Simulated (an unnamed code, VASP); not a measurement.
# BN in two plane-wave programs, part 2 of 2

Aim: how closely do two programs agree when they are given the same cell, functional and k mesh? The cell is taken from a series of runs on this material, whose earlier steps may have relaxed, scaled, displaced or heated it; both programs get it as it stands.

VASP 6.6.1 and the unnamed code.

So far: The starting structure; VASP: zone-centre phonons, LDA.

### 3. The unnamed code: zone-centre phonons, LDA

Level of this step: the unnamed code beside VASP: Kohn-Sham DFT, plane waves, LDA (unnamed code).

Unnamed-code runs on norm-conserving files, of PseudoDojo where its log says so.

The same cell, functional (in two slightly different forms) and mesh now go to the unnamed code.

Contents of input.yaml:

```yaml
crystal:
  lattice:
    - [1.2443590678, 0.7184310429, 3.221453059]
    - [-1.2443590678, 0.7184310429, 3.221453059]
    - [0.0, -1.4368620854, 3.2214530591]
  atoms:
    - { symbol: B, position: [0.000260994, 0.000260994, 0.000260994] }
    - { symbol: "N", position: [0.667306006, 0.667306006, 0.667306006] }
kpoints:
  mp_grid: { grid: [9, 9, 9] }
hamiltonian:
  xc: lda
  pseudopotentials: { kind: nc, accuracy: standard }
scf:
  occupations: { method: fixed }
output:
  eigenvalues: true
basis:
  ecutwfc: 1142.88
phonons:
  method: dfpt
  dielectric: true
  rigid_motions: translations
```

Started as:

```bash
> dft run input.yaml --threads 4 --pin off --max-ram 9216MiB --backend cpu --events-out ev --progress --plain --runs-dir out
```

What it wrote:

```text
Engine: dft, aarch64-unknown-linux-gnu
Pseudopotentials: kind: nc
Pseudopotential: B, nc, valence charge 3, recommended cutoff 1034.032677 eV (normal), B.nc.paw (PseudoDojo's, or run here from an input of PseudoDojo's; its table is named by hamiltonian.pseudopotentials.accuracy)
Pseudopotential: N, nc, valence charge 5, recommended cutoff 1142.878222 eV (normal), N.nc.paw (PseudoDojo's, or run here from an input of PseudoDojo's; its table is named by hamiltonian.pseudopotentials.accuracy)
Functional definition: SPW92
  exchange = slater_x
  correlation = pw_c
Crystal: 2 atoms, lattice volume = 17.280 Å³
Basis set: ecut = 1142.88 eV, 1505 PW (Γ), exchange–correlation on 80×80×80 points (8 copies of the dense FFT grid, shifted against one another)
Bands: 8, of which v1, the nominal top of the filled ones, is band 4 counted from 1 (3 counted from 0)
Symmetry: 6 space group operations
k-points: 205 of 729 (irreducible under 2 space group operations, time reversal used)
Non-local potential: B, projectors of the file, l = 0: 2, l = 1: 2
Non-local potential: N, projectors of the file, l = 0: 2, l = 1: 2
Initial density: superposition of atomic densities (chi_scale 0.1, normalization cell, long waves kept (reshape's long-wave potential 0.01 eV rms))
Initial wavefunctions: pseudopotential atomic-orbital guess
Functional: x = slater, c = lda
SCF iter   1: F=—  HF=-366.756624 eV  |F-HF|=—  |Δ(HF+E_count)|=         —  Δρ=1.58e-1  dr2=4.10e0  ethr=3.10e-3  ⟨swp⟩=6.1  Hψ=11951  notcnv=0  defer=401
preconditioner: auto → none  [insulator: Δε(μ)=5.725 eV  Ē_g=19.989 eV  n_scr=2 (ndim 8)  ℏωp=25.3 eV  f_vac=0.000  ε∞_Penn≈2.6]
SCF iter   2: F=—  HF=-365.374273 eV  |F-HF|=—  |Δ(HF+E_count)|=    1.38e0  Δρ=7.00e-2  dr2=4.67e-1  ethr=3.10e-3  ⟨swp⟩=3.0  Hψ=5184  notcnv=0  defer=405
SCF iter   3: F=—  HF=-365.231605 eV  |F-HF|=—  |Δ(HF+E_count)|=   1.43e-1  Δρ=2.23e-2  dr2=5.14e-2  ethr=3.10e-3  ⟨swp⟩=3.1  Hψ=3562  notcnv=0  defer=402
SCF iter   4: F=—  HF=-365.216621 eV  |F-HF|=—  |Δ(HF+E_count)|=   1.50e-2  Δρ=8.14e-3  dr2=6.32e-3  ethr=6.43e-4  ⟨swp⟩=1.8  Hψ=2679  notcnv=0  defer=405
SCF iter   5: F=—  HF=-365.214855 eV  |F-HF|=—  |Δ(HF+E_count)|=   1.77e-3  Δρ=1.13e-3  dr2=1.35e-4  ethr=7.91e-5  ⟨swp⟩=3.4  Hψ=2981  notcnv=0  defer=405
SCF iter   6: F=—  HF=-365.214821 eV  |F-HF|=—  |Δ(HF+E_count)|=   3.34e-5  Δρ=1.24e-4  dr2=1.62e-6  ethr=1.69e-6  ⟨swp⟩=2.2  Hψ=2385  notcnv=0  defer=405
SCF iter   7: F=—  HF=-365.214821 eV  |F-HF|=—  |Δ(HF+E_count)|=   4.46e-7  Δρ=7.09e-6  dr2=2.95e-9  ethr=2.02e-8  ⟨swp⟩=2.5  Hψ=2472  notcnv=0  defer=202
SCF iter   8: F=—  HF=-365.214821 eV  |F-HF|=—  |Δ(HF+E_count)|=   1.70e-7  Δρ=9.70e-7  dr2=5.19e-11  ethr=1.25e-12  ⟨swp⟩=9.8  Hψ=11714  notcnv=0
SCF iter   9: F=-365.214821 eV  HF=-365.214821 eV  |F-HF|=4.04e-12  |Δ(HF+E_count)|=  1.26e-11  Δρ=2.00e-7  dr2=5.40e-12  ethr=1.00e-12  ⟨swp⟩=5.0  Hψ=7688  notcnv=0
SCF 1 converged in 9 iterations: F = -365.214821 eV  dr2 = 5.40e-12
NSCF: frozen V_eff on 10 k-points
DFPT response loops at Γ: preconditioner auto → none (the input reference at scf.mixing.eps_inf says where Resta's filter doesn't serve); β = 0.50; Broyden in place of MSR1
── the response to a field inside a basis, on 10×10×10 k-points: an SCF that follows is theirs, and a resumed run solves both again ──
Bands: 5, of which v1, the nominal top of the filled ones, is band 4 counted from 1 (3 counted from 0)
k-points: 110 of 1000 (time reversal used)
Initial density: handed on by an earlier stage of this run
Initial wavefunctions: pseudopotential atomic-orbital guess (no wavefunctions were taken with the density)
Eigensolver: Dense (110 Hₖ)
SCF iter   1: F=—  HF=-365.214285 eV  |F-HF|=—  |Δ(HF+E_count)|=         —  Δρ=6.12e-5  dr2=7.80e-8  ethr=1.00e-1
preconditioner: auto → none  [insulator: Δε(μ)=4.046 eV  Ē_g=13.638 eV  n_scr=2 (ndim 8)  ℏωp=25.3 eV  f_vac=0.000  ε∞_Penn≈4.4]
SCF iter   2: F=-365.214285 eV  HF=-365.214285 eV  |F-HF|=3.38e-8  |Δ(HF+E_count)|=   9.87e-8  Δρ=3.09e-5  dr2=1.87e-8  ethr=9.75e-10
SCF 1 converged in 2 iterations: F = -365.214285 eV  dr2 = 1.87e-8
DFPT response loops at Γ: mixed as the last ones told, above
SCF converged after 9 iterations
Free energy (F): -365.214821 eV
Harris-Foulkes:  -365.214821 eV  (|F-HF|=4.04e-12)
Internal energy: -365.214821 eV  (E = F + TS)
E sigma→0 (E₀):  -365.214821 eV
Fermi energy:    4.836184 eV
--- Per-component energies (eV) ---
  E_band       = -17.857809
  E_kinetic    = 256.918305
  E_local      = -319.196437  (includes V_loc(G=0)·N_el)
  E_nonlocal   = -32.036786
  E_hartree    = 105.079601
  E_xc         = -117.465875
  E_vxc        = -133.702100  (∫ρ·V_xc dr)
  E_ewald      = -258.513628
  E_smearing   = -0.000000  (= −TS)
  E_closure    = 0.000000  (closes the sum)
  Σ components = -365.214821   (vs F -365.214821, Δ=0.00e0)
--- Band table (eV; the first three rows and the last of 205) ---
  k-point 0: bands = ["-12.8486", "0.8372", "3.5851", "3.5851", "10.0618", "16.6818", "16.6818", "18.0690"]
  k-point 1: bands = ["-12.5984", "1.0911", "2.6227", "3.1382", "10.5537", "16.5655", "17.2571", "17.7248"]
  k-point 2: bands = ["-11.8728", "0.4116", "1.8476", "2.1878", "11.7576", "15.1912", "16.5082", "20.3850"]
  k-point 204: bands = ["-12.2266", "-1.3184", "2.6133", "3.1064", "15.0302", "16.3479", "17.6262", "18.4952"]
--- Phonons (Γ-DFPT): 4 representative perturbations + reference, on 205 of 729 k-points (Σ response iterations 12) ---
  k mesh reduced under 2 symmetry operations, with k and −k counted as one. Each operation leaves every solved perturbation unchanged. A smaller set is not considered because the run solves the response to a homogeneous field
  ASR residual: 1.592e-4 → 0.000e0 eV/Å²; symmetrization residual: 4.797e-7 eV/Å²
  ASR residual per site (eV/Å²): 2.28e-5 1.59e-4
  Γ frequencies (cm⁻¹): 0.00 0.00 0.00 762.94 1388.03 1388.03
  ε∞ (high-frequency dielectric tensor):
        4.904043     0.000000     0.000000
        0.000000     4.904043    -0.000000
        0.000000    -0.000000     2.817457
  ε⁰ (static dielectric tensor: ions relaxed, cell fixed):
        6.647614     0.000000     0.000000
        0.000000     6.647614    -0.000000
        0.000000    -0.000000     3.292016
  ε⁰ − ε∞ (ionic part):
        1.743571     0.000000     0.000000
        0.000000     1.743571    -0.000000
        0.000000    -0.000000     0.474560
  softest optical mode at Γ: 762.94 cm⁻¹; the repairs (sum rule, projections) moved no ω² at Γ by more than (1.78 cm⁻¹)²
  Born effective charges Z* (e; rows j = field, columns β = displacement):
    site 0:
         2.68278    0.00000    0.00000
         0.00000    2.68278   -0.00000
         0.00000   -0.00000    0.76931
    site 1:
        -2.68278    0.00000    0.00000
        -0.00000   -2.68278    0.00000
        -0.00000    0.00000   -0.76931
  Z* charge neutrality: 2.429e-4 e pre-enforcement
  solved inside a basis spanned on kpoints, on 10×10×10 k-points, its susceptibility summed on 14×14×14: ε∞ is read to err by 1.3e-2, Z* by 9.4e-3 e (field_mesh: kpoints solves on kpoints); Z* is corrected for what the basis lacks
  optical modes at Γ without the LO–TO term, one row a degenerate level:
      ω (cm⁻¹)  modes    IR ((D/Å)²/amu)
        762.94      1             2.2379
       1388.03      2            54.4303
  optical modes at Γ + LO–TO along q̂ = [1.0000, 0.0000, 0.0000]:
      ω (cm⁻¹)  modes    IR ((D/Å)²/amu)
        762.94      1             2.2379
       1388.03      1            27.2151
       1616.05      1            27.2151
  optical modes at Γ + LO–TO along q̂ = [0.0000, 1.0000, 0.0000]:
      ω (cm⁻¹)  modes    IR ((D/Å)²/amu)
        762.94      1             2.2379
       1388.03      1            27.2151
       1616.05      1            27.2151
  optical modes at Γ + LO–TO along q̂ = [0.0000, 0.0000, 1.0000]:
      ω (cm⁻¹)  modes    IR ((D/Å)²/amu)
        824.69      1             2.2379
       1388.03      2            54.4303
```

It took 22 s on 4 threads of Arm Neoverse V1, shared host; peak memory 0.61 GiB.

The column dr2 measures how far the density is from self-consistency, as an energy; F and HF (Harris–Foulkes) agree once it is small.

### 4. Comparison

Known differences besides the potentials themselves: the two LDA forms differ slightly; fixed occupations in the unnamed code, narrow Gaussian smearing in VASP; VASP's response is taken on the typed mesh, the unnamed code refines its own for the field response alone; the cutoff is 1142.88 eV in the unnamed code and 600 eV in VASP; VASP's log shows a relativistic correction to its local exchange, the unnamed code's none. Total energies have different zeros and are not compared.

Both answers:

```
                                    quantity  unnamed   VASP  difference
                                       ε∞ xx    4.90    4.97     -1.24 %
                                       ε∞ yy    4.90    4.97     -1.24 %
                                       ε∞ zz    2.82    2.84     -0.65 %
Born charge of B1 (mean of the diagonal) (e)    2.04    2.05        0.00
Born charge of N2 (mean of the diagonal) (e)   -2.04   -2.05        0.00
                       optical mode 1 (cm⁻¹)   762.9   757.6     +0.71 %
                  optical mode 2 to 3 (cm⁻¹)  1388.0  1384.3     +0.27 %
```

Modes are paired by rising frequency, not by their patterns, so a pair may set unlike modes beside each other; they are those without the splitting of longitudinal modes.

### 5. Outcome

```yaml
r_m_s_difference_of_the_optical_zone_centre_modes_each_program_s_sorted_by_frequency_zone_centre_phonons_lda: 4.3 cm⁻¹
difference_in_eps_infinity_xx_zone_centre_phonons_lda: -1.2 %
```

In words: The r.m.s. difference of the optical zone-centre modes, each program's sorted by frequency is 4.3 cm⁻¹ (zone-centre phonons, LDA). Among the rows given in per cent, the largest difference of the zone-centre phonons, LDA pair is in ε∞ xx, -1.2 %. Such differences can come from data sets, numerical settings and the points named under the comparisons, not from the functional's error against experiment.

[Lines on the potential files, build, host, timing and source positions are cut from VASP's logs without a mark.]

[Logs are printed without paths, hosts, clocks, repeated set-up lines and the standing remarks that a program may print on its own settings, such as how far it seeks lower states.]

[Hosts, paths, dates, database ids (printed as entryN), source tags and the programs' standing remarks are cut or masked in the printed files.]

[VASP runs that did not converge can be left out without a line of their own.]
